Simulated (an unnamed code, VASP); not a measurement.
# NiO: VASP beside the unnamed code, part 2 of 2

One calculation is typed for both programs; each brings its own data sets. How far apart do they land? The cell is taken from a series of runs on this material, whose earlier steps may have relaxed, scaled, displaced or heated it; both programs get it as it stands.

VASP 6.6.1 and the unnamed code.

So far: The structure; the unnamed code: single point, PBE, DFT+U.

### Step 3. VASP: single point, PBE, DFT+U

Level of this step: PBE, DFT+U (Ni d 5.94 eV), spin-polarised from an antiferromagnetic start; plane waves and PAW (Ni, O) (VASP).

The same cell, functional, mesh and smearing now go to VASP, with its own data sets.

Lines of VASP's logs that name or quote its potential files are left out.

Input file INCAR:

```
SYSTEM = NiO
PREC = Accurate
ENCUT = 520
EDIFF = 1E-06
NELM = 200
ISMEAR = -1
SIGMA = 0.05
LREAL = .FALSE.
ALGO = Normal
GGA = PE
NBANDS = 24
ISPIN = 2
MAGMOM = 1.66 -1.66 -0 0
LDAU = .TRUE.
LDAUTYPE = 2
LDAUL = 2 -1
LDAUU = 5.94 0
LDAUJ = 0 0
LDAUPRINT = 1
LASPH = .TRUE.
LMAXMIX = 4
LORBIT = 11
LWAVE = .FALSE.
LCHARG = .FALSE.
ISIF = 2
GGA_COMPAT = .FALSE.
KPAR = 2
```

Input file POSCAR:

```
NiO
1.0
    0.0000000000     -2.0859016410     -2.0859016410
   -2.0859016410      0.0000000000     -2.0859016410
    2.0859016410      2.0859016410     -4.1718032820
Ni O
2 2
Direct
    0.5000000000      0.5000000000      0.5000000000
    0.0000000000      0.0000000000      0.0000000000
    0.7500000000      0.7500000000      0.7500000000
    0.2500000000      0.2500000000      0.2500000000
```

Input file KPOINTS:

```
Automatic mesh
0
Gamma
10 10 10
0 0 0
```

The projector-augmented-wave data sets are Ni and O (PBE family, release 64).

Started as:

```console
> mpirun -np 2 vasp_std
```

Numbers of over 12 decimals in the logs are rounded to 6 here.

Output:

```text
[banner, memory and clock lines left out]
running    2 mpi-ranks, on    1 nodes
 distrk:  each k-point on    1 cores,    2 groups
 distr:  one band on    1 cores,    1 groups

 POSCAR found type information on POSCAR NiO
 POSCAR found :  2 types and       4 ions
 LDA part: xc-table for (Slater+PW92), standard interpolation
 POSCAR, INCAR and KPOINTS ok, starting setup
 FFT: planning ... GRIDC
 FFT: planning ... GRID_SOFT
 FFT: planning ... GRID
 WAVECAR not read
 entering main loop
       N       E                     dE             d eps       ncg     rms          rms(c)
DAV:   1     0.247709668806E+03    0.24771E+03   -0.15423E+04 11544   0.178E+03
DAV:   2     0.418083080122E+01   -0.24353E+03   -0.22060E+03 12024   0.361E+02
DAV:   3    -0.191944818948E+02   -0.23375E+02   -0.22661E+02 12712   0.130E+02
DAV:   4    -0.195828482681E+02   -0.38837E+00   -0.38793E+00 12648   0.171E+01
DAV:   5    -0.195913589891E+02   -0.85107E-02   -0.85105E-02 13272   0.243E+00    0.219E+01
DAV:   6    -0.190030611565E+02    0.58830E+00   -0.20472E+01 16192   0.107E+02    0.241E+01
DAV:   7    -0.201852430391E+02   -0.11822E+01   -0.46145E+00 13128   0.388E+01    0.124E+01
DAV:   8    -0.203965824070E+02   -0.21134E+00   -0.92420E-01 15472   0.192E+01    0.903E+00
DAV:   9    -0.205545372608E+02   -0.15795E+00   -0.17008E-01 13416   0.142E+01    0.158E+00
DAV:  10    -0.205529106721E+02    0.16266E-02   -0.83604E-02 16632   0.558E+00    0.456E-01
DAV:  11    -0.205559572715E+02   -0.30466E-02   -0.28181E-02 11312   0.160E+00    0.158E-01
DAV:  12    -0.205563399524E+02   -0.38268E-03   -0.40437E-04 15240   0.258E-01    0.943E-02
DAV:  13    -0.205565154563E+02   -0.17550E-03   -0.27298E-04 13672   0.490E-01    0.479E-02
DAV:  14    -0.205565462464E+02   -0.30790E-04   -0.95850E-05 13952   0.226E-01    0.179E-02
DAV:  15    -0.205565516200E+02   -0.53736E-05   -0.19026E-05 12816   0.564E-02    0.810E-03
DAV:  16    -0.205565536981E+02   -0.20781E-05   -0.16961E-06 10208   0.356E-02    0.413E-03
DAV:  17    -0.205565545645E+02   -0.86635E-06   -0.22502E-06 11600   0.259E-02
   1 F= -.20556555E+02 E0= -.20556555E+02  d E =-.508174E-10  mag=     0.0000
```

Hardware: 2 MPI ranks of Intel Xeon Platinum 8259CL at 2.50GHz (Skylake/Cascade Lake), shared host.

OUTCAR, selected parts (step 3):

```text
ion  position               nearest neighbor table
   1  0.500  0.500  0.500-   4 2.09   4 2.09   3 2.09   4 2.09   3 2.09   3 2.09   2 2.95   2 2.95
                             2 2.95   2 2.95   2 2.95   2 2.95
   2  0.000  0.000  0.000-   3 2.09   3 2.09   3 2.09   4 2.09   4 2.09   4 2.09   1 2.95   1 2.95
                             1 2.95   1 2.95   1 2.95   1 2.95
   3  0.750  0.750  0.750-   1 2.09   1 2.09   1 2.09   2 2.09   2 2.09   2 2.09
   4  0.250  0.250  0.250-   2 2.09   2 2.09   1 2.09   2 2.09   1 2.09   1 2.09

  LATTYP: Found a trigonal (rhomboedric) cell.
 ALAT       =     5.1093946741
 COS(alpha) =     0.8333333333

 Subroutine GETGRP returns: Found 12 space group operations
 (whereof 12 operations were pure point group operations)

The static configuration has the point symmetry D_3d.

 Found    116 irreducible k-points:

   k-points           NKPTS =    116   k-points in BZ     NKDIM =    116   number of bands    NBANDS=     24

   dimension x,y,z NGX =    24 NGY =   24 NGZ =   40
   dimension x,y,z NGXF=    48 NGYF=   48 NGZF=   80

   ENCUT  =  520.0 eV  38.22 Ry    6.18 a.u.   5.48  5.48  9.50*2*pi/ulx,y,z

   NELECT =      32.0000    total number of electrons

 k-points in reciprocal lattice and weights: Automatic mesh
   0.00000000  0.00000000  0.00000000       0.001
   0.10000000  0.00000000  0.00000000       0.006
   0.20000000  0.00000000  0.00000000       0.006
   0.30000000  0.00000000  0.00000000       0.006
   0.40000000  0.00000000  0.00000000       0.006
   0.50000000  0.00000000  0.00000000       0.003
   0.10000000  0.10000000  0.00000000       0.006
   0.20000000  0.10000000  0.00000000       0.012
   0.30000000  0.10000000  0.00000000       0.012
[...]
0.0000 -0.0003 -0.0000  0.0003  0.1609

spin component  2

  0.9830 -0.0000 -0.0000 -0.0000 -0.0000
 -0.0000  0.9830 -0.0000  0.0000  0.0000
 -0.0000 -0.0000  1.0302 -0.0000  0.0000
 -0.0000  0.0000 -0.0000  0.9830 -0.0000
 -0.0000  0.0000  0.0000 -0.0000  1.0302

 occupancies and eigenvectors

  o =  0.1609  v =  0.0004  0.0002 -1.0000  0.0002 -0.0011  0.0000  0.0000  0.0000  0.0000  0.0000      0.0000  0.0000  0.0000  0.0000  0.0000  0.0000  0.0000  0.0000  0.0000  0.0000
  o =  0.1609  v =  0.0000  0.0003 -0.0011 -0.0003  1.0000  0.0000  0.0000  0.0000  0.0000  0.0000      0.0000  0.0000  0.0000  0.0000  0.0000  0.0000  0.0000  0.0000  0.0000  0.0000
  o =  0.9810  v =  0.3117  0.8094  0.0002 -0.4977 -0.0004  0.0000  0.0000  0.0000  0.0000  0.0000      0.0000  0.0000  0.0000  0.0000  0.0000  0.0000  0.0000  0.0000  0.0000  0.0000
  o =  0.9810  v = -0.7547 -0.1074 -0.0004 -0.6473 -0.0002  0.0000  0.0000  0.0000  0.0000  0.0000      0.0000  0.0000  0.0000  0.0000  0.0000  0.0000  0.0000  0.0000  0.0000  0.0000
  o =  0.9811  v = -0.5774  0.5774 -0.0000  0.5774  0.0000  0.0000  0.0000  0.0000  0.0000  0.0000      0.0000  0.0000  0.0000  0.0000  0.0000  0.0000  0.0000  0.0000  0.0000  0.0000
  o =  0.9830  v =  0.0000  0.0000  0.0000  0.0000  0.0000  0.8147  0.4542  0.0008  0.3605 -0.0001      0.0000  0.0000  0.0000  0.0000  0.0000  0.0000  0.0000  0.0000  0.0000  0.0000
  o =  0.9830  v =  0.0000  0.0000  0.0000  0.0000  0.0000 -0.0541  0.6785 -0.0001 -0.7326 -0.0008      0.0000  0.0000  0.0000  0.0000  0.0000  0.0000  0.0000  0.0000  0.0000  0.0000
  o =  0.9830  v =  0.0000  0.0000  0.0000  0.0000  0.0000  0.5774 -0.5774 -0.0000 -0.5774 -0.0000      0.0000  0.0000  0.0000  0.0000  0.0000  0.0000  0.0000  0.0000  0.0000  0.0000
  o =  1.0302  v =  0.0000  0.0000  0.0000  0.0000  0.0000  0.0000  0.0006 -0.0000 -0.0006  1.0000      0.0000  0.0000  0.0000  0.0000  0.0000  0.0000  0.0000  0.0000  0.0000  0.0000
  o =  1.0302  v =  0.0000  0.0000  0.0000  0.0000  0.0000 -0.0007 -0.0003  1.0000 -0.0003  0.0000      0.0000  0.0000  0.0000  0.0000  0.0000  0.0000  0.0000  0.0000  0.0000  0.0000

 average (electrostatic) potential at core
       1 -84.2768       2 -84.2768       3 -67.5784       4 -67.5784

 E-fermi :   7.3487

 spin component 1
 k-point     1 :       0.0000    0.0000    0.0000
  band No.  band energies     occupation
    ...
     12       5.5099      1.00000
     13       5.5099      1.00000
     14       5.5136      1.00000
     15       5.5823      1.00000
     16       5.5825      1.00000
     17       9.7762      0.00000
     18      10.6107      0.00000
     19      10.6113      0.00000
     20      13.7021      0.00000
     21      18.2469      0.00000
    ...

 k-point     2 :       0.1000    0.0000    0.0000
  band No.  band energies     occupation
    ...
     12       4.7329      1.00000
     13       5.2485      1.00000
     14       5.3633      1.00000
     15       5.7680      1.00000
     16       5.8660      1.00000
     17      10.2678      0.00000
     18      10.5952      0.00000
     19      10.6358      0.00000
     20      14.3164      0.00000
     21      18.1086      0.00000
    ...

 k-point     3 :       0.2000    0.0000    0.0000
  band No.  band energies     occupation
    ...
     12       4.3389      1.00000
     13       4.9143      1.00000
     14       5.0675      1.00000
     15       5.7594      1.00000
     16       5.8891      1.00000
     17      10.1683      0.00000
     18      10.5637      0.00000
     19      12.0517      0.00000
     20      15.6115      0.00000
     21      17.7470      0.00000
    ...

 k-point     4 :       0.3000    0.0000    0.0000
  band No.  band energies     occupation
    ...
     12       4.2637      1.00000
     13       4.6475      1.00000
     14       4.7373      1.00000
     15       5.5069      1.00000
     16       5.8969      1.00000
     17      10.2634      0.00000
     18      10.5406      0.00000
     19      13.5807      0.00000
     20      16.7571      0.00000
     21      17.2969      0.00000
    ...

 k-point     5 :       0.4000    0.0000    0.0000
  band No.  band energies     occupation
    ...
     12       4.2678      1.00000
     13       4.5099      1.00000
     14       4.5937      1.00000
     15       5.2859      1.00000
     16       5.8180      1.00000
     17      10.4591      0.00000
     18      10.5312      0.00000
     19      14.8023      0.00000
     20      16.3789      0.00000
     21      17.4621      0.00000
    ...

 k-point     6 :       0.5000    0.0000    0.0000
  band No.  band energies     occupation
    ...
     12       4.1627      1.00000
     13       4.5865      1.00000
     14       4.6311      1.00000
     15       5.1551      1.00000
     16       5.7616      1.00000
     17      10.5292      0.00000
     18      10.5552      0.00000
     19      15.5298      0.00000
     20      15.8092      0.00000
     21      17.6826      0.00000
    ...

  Total        0.3800023      0.3800023      0.3800023     -0.0177193      0.0177193      0.0177193
  in kB       16.7708599     16.7708599     16.7708599     -0.7820163      0.7820163      0.7820163
  external PRESSURE =      16.7708599 kB  Pullay stress =       0.0000000 kB

  energy-cutoff  :      520.00
  volume of cell :       36.30
      direct lattice vectors                 reciprocal lattice vectors
     0.000000000 -2.085901641 -2.085901641     0.119852248 -0.359556743 -0.119852248
    -2.085901641  0.000000000 -2.085901641    -0.359556743  0.119852248 -0.119852248
     2.085901641  2.085901641 -4.171803282     0.119852248  0.119852248 -0.119852248

 POSITION                                       TOTAL-FORCE (eV/Angst)
 -----------------------------------------------------------------------------------
      0.00000      0.00000     -4.17180         0.000000      0.000000     -0.000000
      0.00000      0.00000      0.00000        -0.000000     -0.000000      0.000000
      0.00000      0.00000     -6.25770         0.000000     -0.000000      0.000000
      0.00000      0.00000     -2.08590        -0.000000      0.000000     -0.000000
 -----------------------------------------------------------------------------------
    total drift:                               -0.000000     -0.000000      0.000000

  FREE ENERGIE OF THE ION-ELECTRON SYSTEM (eV)
  ---------------------------------------------------
  free  energy   TOTEN  =       -20.5565545645 eV

  energy  without entropy=      -20.5565545644  energy(sigma->0) =      -20.55655456

 total charge
# of ion       s       p       d       tot
------------------------------------------
    1        0.342   0.424   8.247   9.013
    2        0.342   0.424   8.247   9.013
    3        1.550   3.474   0.000   5.024
    4        1.550   3.474   0.000   5.024
--------------------------------------------------
tot          3.785   7.797  16.493  28.075

 magnetization (x)
# of ion       s       p       d       tot
------------------------------------------
    1       -0.002  -0.006   1.743   1.734
    2        0.002   0.006  -1.743  -1.734
    3        0.000   0.000   0.000   0.000
    4        0.000   0.000   0.000   0.000
--------------------------------------------------
tot          0.000   0.000   0.000   0.000

[... 1 further part left out ...]
```

The run ends at a pressure of 1.68 GPa.

### Step 4. Side by side

Known differences besides the potentials themselves: VASP starts from the moments at which the unnamed code ended; U acts on the PAW sphere in VASP and on atomic orbitals in the unnamed code, so only states and trends compare; the data sets hold 48 valence electrons in the unnamed code (on its default PAW (the set named soft_2) files) and 32 in VASP; the cutoff is 420 eV in the unnamed code and 520 eV in VASP; site moments are counted in spheres of each program's own size. Total energies have different zeros and are not compared.

Compared:

| quantity | unnamed code | VASP | difference |
| --- | --- | --- | --- |
| gap on the k mesh (eV) | 3.116 | 3.421 | -0.305 |
| moment on Ni1 (μB) | 1.66 | 1.73 | -0.08 |
| moment on Ni2 (μB) | -1.66 | -1.73 | +0.08 |

A gap on the mesh is an upper bound, since the band edges may lie between its points.

### Step 5. The unnamed code: single point, PBEsol, DFT+U

With cell and atoms fixed, the geometry can't cause a difference; cores, projectors, grids and the points listed under the comparison can.

The cell is taken from a series of runs on this material, whose earlier steps may have relaxed, scaled, displaced or heated it; both programs get it as it stands.

Input file input.yaml:

```yaml
crystal:
  lattice:
    - [0.0, -2.085901641, -2.085901641]
    - [-2.085901641, 0.0, -2.085901641]
    - [2.085901641, 2.085901641, -4.171803282]
  atoms:
    - { symbol: Ni, position: [0.5, 0.5, 0.5], spin: 2.0 }
    - { symbol: Ni, position: [0.0, 0.0, 0.0], spin: -2.0 }
    - { symbol: O, position: [0.75, 0.75, 0.75] }
    - { symbol: O, position: [0.25, 0.25, 0.25] }
magnetization:
  spin_polarized: true
kpoints:
  mp_grid: { grid: [10, 10, 10] }
hamiltonian:
  xc: pbesol
  hubbard:
    sites:
      - { species: Ni, l: d, u_eff: 6.0 }
      - { site: 0, l: d, u_eff: 6.0, starting_ns: [{ spin: up, occupation_matrix: ni1_major }, { spin: down, occupation_matrix: ni1_minor }] }
      - { site: 1, l: d, u_eff: 6.0, starting_ns: [{ spin: up, occupation_matrix: ni1_minor }, { spin: down, occupation_matrix: ni1_major }] }
    projectors: ortho-atomic
    occupation_matrices:
      ni1_major:
        matrix:
          - [0.998, 0.0, 0.0, 0.0, 0.0]
          - [0.0, 0.999, 0.0, 0.0, 0.0]
          - [0.0, 0.0, 0.999, 0.0, 0.0]
          - [0.0, 0.0, 0.0, 0.998, 0.0]
          - [0.0, 0.0, 0.0, 0.0, 0.999]
      ni1_minor:
        matrix:
          - [0.154, 0.0, 0.0, 0.0, 0.0]
          - [0.0, 0.997, 0.0, 0.0, 0.0]
          - [0.0, 0.0, 0.997, 0.0, 0.0]
          - [0.0, 0.0, 0.0, 0.154, 0.0]
          - [0.0, 0.0, 0.0, 0.0, 0.997]
scf:
  occupations: { method: fermi_dirac, width: 0.05 }
output:
  eigenvalues: true
```

Started as:

```console
> dft run input.yaml --threads 4 --pin off --max-ram 8192MiB --backend cpu --events-out ev --progress --plain --runs-dir out
```

Output:

```text
[...]
Crystal: 4 atoms, lattice volume = 36.303 Å³
Basis set: ecut = 420 eV, 683 PW (Γ)
Bands: 32, of which v1, the nominal top of the filled ones, is band 24 counted from 1 (23 counted from 0)
Symmetry: 12 space group operations
[...]
k-points: 116 of 1000
[...]
Starting moments: Σ|m| = 4 μB on 2 of 4 sites
[...]
k-point 1 ↑: bands = [... 20 lower, 11.7621, 11.7705, 12.3036, 12.3036, 16.2386, 16.8973, 16.8973, 19.8821, ... 4 higher]
  k-point 2 ↑: bands = [... 20 lower, 11.5763, 11.5763, 12.5588, 12.5588, 16.7704, 16.8396, 16.8396, 19.8477, ... 4 higher]
  k-point 115 ↓: bands = [... 20 lower, 10.8224, 10.9955, 11.9633, 12.1884, 16.7538, 16.8036, 22.5460, 22.7295, ... 4 higher]
Occupation matrices written to <dir>
[key lines of the parts left out:]
SCF converged after 13 iterations
Magnetization: 0.0000 μB (24.0000 up, 24.0000 down)
Free energy (F): -12726.554764 eV
Fermi energy:    14.522182 eV
```

Run time: 4 s. Hardware: 4 threads of Arm Neoverse V1, shared host; peak memory 0.47 GiB.

### Step 6. VASP: single point, PBEsol, DFT+U

The same cell, functional, mesh and smearing now go to VASP, with its own data sets.

INCAR: that of step 3 with these lines changed.

```diff
@@ -9,6 +9,6 @@
 ALGO = Normal
-GGA = PE
+GGA = PS
 NBANDS = 24
 ISPIN = 2
-MAGMOM = 1.66 -1.66 -0 0
+MAGMOM = 1.64 -1.64 -0 -0
 LDAU = .TRUE.
@@ -16,3 +16,3 @@
 LDAUL = 2 -1
-LDAUU = 5.94 0
+LDAUU = 6 0
 LDAUJ = 0 0
```

POSCAR is that of step 3.

KPOINTS is that of step 3.

Started as:

```console
> mpirun -np 2 vasp_std
```

Output:

```text
[banner, memory and clock lines left out]
running    2 mpi-ranks, on    1 nodes
[...]
|                                                                             |
|               ----> ADVICE to this user running VASP <----                  |
|                                                                             |
|     You enforced a specific xc type in the INCAR file but a different       |
|     [... a line on the potential file left out ...]
|     I HOPE YOU KNOW WHAT YOU ARE DOING!                                     |
|                                                                             |

 LDA part: xc-table for (Slater+PW92), standard interpolation
 POSCAR, INCAR and KPOINTS ok, starting setup
[...]
entering main loop
       N       E                     dE             d eps       ncg     rms          rms(c)
DAV:   1     0.244478087454E+03    0.24448E+03   -0.15384E+04 11552   0.178E+03
DAV:   2     0.233436907732E+01   -0.24214E+03   -0.21964E+03 12016   0.359E+02
DAV:   3    -0.208623800572E+02   -0.23197E+02   -0.22472E+02 12760   0.129E+02
DAV:   4    -0.212513265114E+02   -0.38895E+00   -0.38848E+00 12608   0.171E+01
[...]
DAV:  16    -0.221921197999E+02   -0.21411E-05   -0.11247E-06  9216   0.315E-02    0.468E-03
DAV:  17    -0.221921208966E+02   -0.10966E-05   -0.23928E-06 11184   0.315E-02    0.331E-03
DAV:  18    -0.221921211201E+02   -0.22351E-06   -0.10743E-06  7336   0.104E-02
   1 F= -.22192121E+02 E0= -.22192121E+02  d E =-.137229E-10  mag=     0.0000
```

From OUTCAR (step 6):

```text
  Total       -2.0087634     -2.0087634     -2.0087634     -0.0193290      0.0193290      0.0193290
  in kB      -88.6539130    -88.6539130    -88.6539130     -0.8530580      0.8530580      0.8530580
  external PRESSURE =     -88.6539130 kB  Pullay stress =       0.0000000 kB

 POSITION                                       TOTAL-FORCE (eV/Angst)
 -----------------------------------------------------------------------------------
      0.00000      0.00000     -4.17180         0.000000      0.000000     -0.000000
      0.00000      0.00000      0.00000        -0.000000     -0.000000     -0.000000
      0.00000      0.00000     -6.25770         0.000000      0.000000      0.000000
      0.00000      0.00000     -2.08590         0.000000     -0.000000      0.000000
 -----------------------------------------------------------------------------------
    total drift:                               -0.000000     -0.000000      0.000000

  FREE ENERGIE OF THE ION-ELECTRON SYSTEM (eV)
  ---------------------------------------------------
  free  energy   TOTEN  =       -22.1921211201 eV

  energy  without entropy=      -22.1921211201  energy(sigma->0) =      -22.19212112

 magnetization (x)
# of ion       s       p       d       tot
------------------------------------------
    1       -0.003  -0.006   1.730   1.720
    2        0.003   0.006  -1.730  -1.720
    3        0.000   0.000   0.000   0.000
    4        0.000   0.000   0.000   0.000
--------------------------------------------------
tot          0.000   0.000   0.000   0.000

[... 2 parts as in an earlier step ...]

[... 1 further part left out ...]
[key lines of the parts left out:]
E-fermi :   7.2490
```

The run ends at a pressure of -8.87 GPa.

### Step 7. Comparison

What differs besides the data sets and the points named for the pairs above, as far as they apply: the data sets hold 48 valence electrons in the unnamed code (on its default PAW (the set named soft_2) files) and 32 in VASP; the unnamed code makes its cores anew for this functional, VASP keeps those of its PBE data sets. Total energies have different zeros and are not compared.

Compared:

```
              quantity  unnamed  VASP  difference
gap on the k mesh (eV)   3.033  3.337      -0.305
    moment on Ni1 (μB)    1.64   1.72       -0.08
    moment on Ni2 (μB)   -1.64  -1.72       +0.08
```

A gap on the mesh is an upper bound, since the band edges may lie between its points.

### Step 8. Outcome

| Item | Value |
| --- | --- |
| difference in gap on the k mesh (single point, PBE, DFT+U) | -0.31 eV |
| difference in gap on the k mesh (single point, PBEsol, DFT+U) | -0.30 eV |

**Reading.** The difference in gap on the k mesh is -0.31 eV (single point, PBE, DFT+U). The data sets hold unlike numbers of valence electrons (48 in the unnamed code and 32 in VASP), so part of the differences may come from the potentials. What causes the difference of the single point, PBE, DFT+U pair stays open here. What causes the difference of the single point, PBEsol, DFT+U pair stays open here. How closely two codes agree says nothing of how well the functional describes the real material.

[Lines on the potential files, build, host, timing and source positions are cut from VASP's logs without a mark.]

[Logs are printed without paths, hosts, clocks, repeated set-up lines and the standing remarks that a program may print on its own settings, such as how far it seeks lower states.]

[Hosts, paths, dates, database ids (printed as entryN), source tags and the programs' standing remarks are cut or masked in the printed files.]

[VASP runs that did not converge can be left out without a line of their own.]
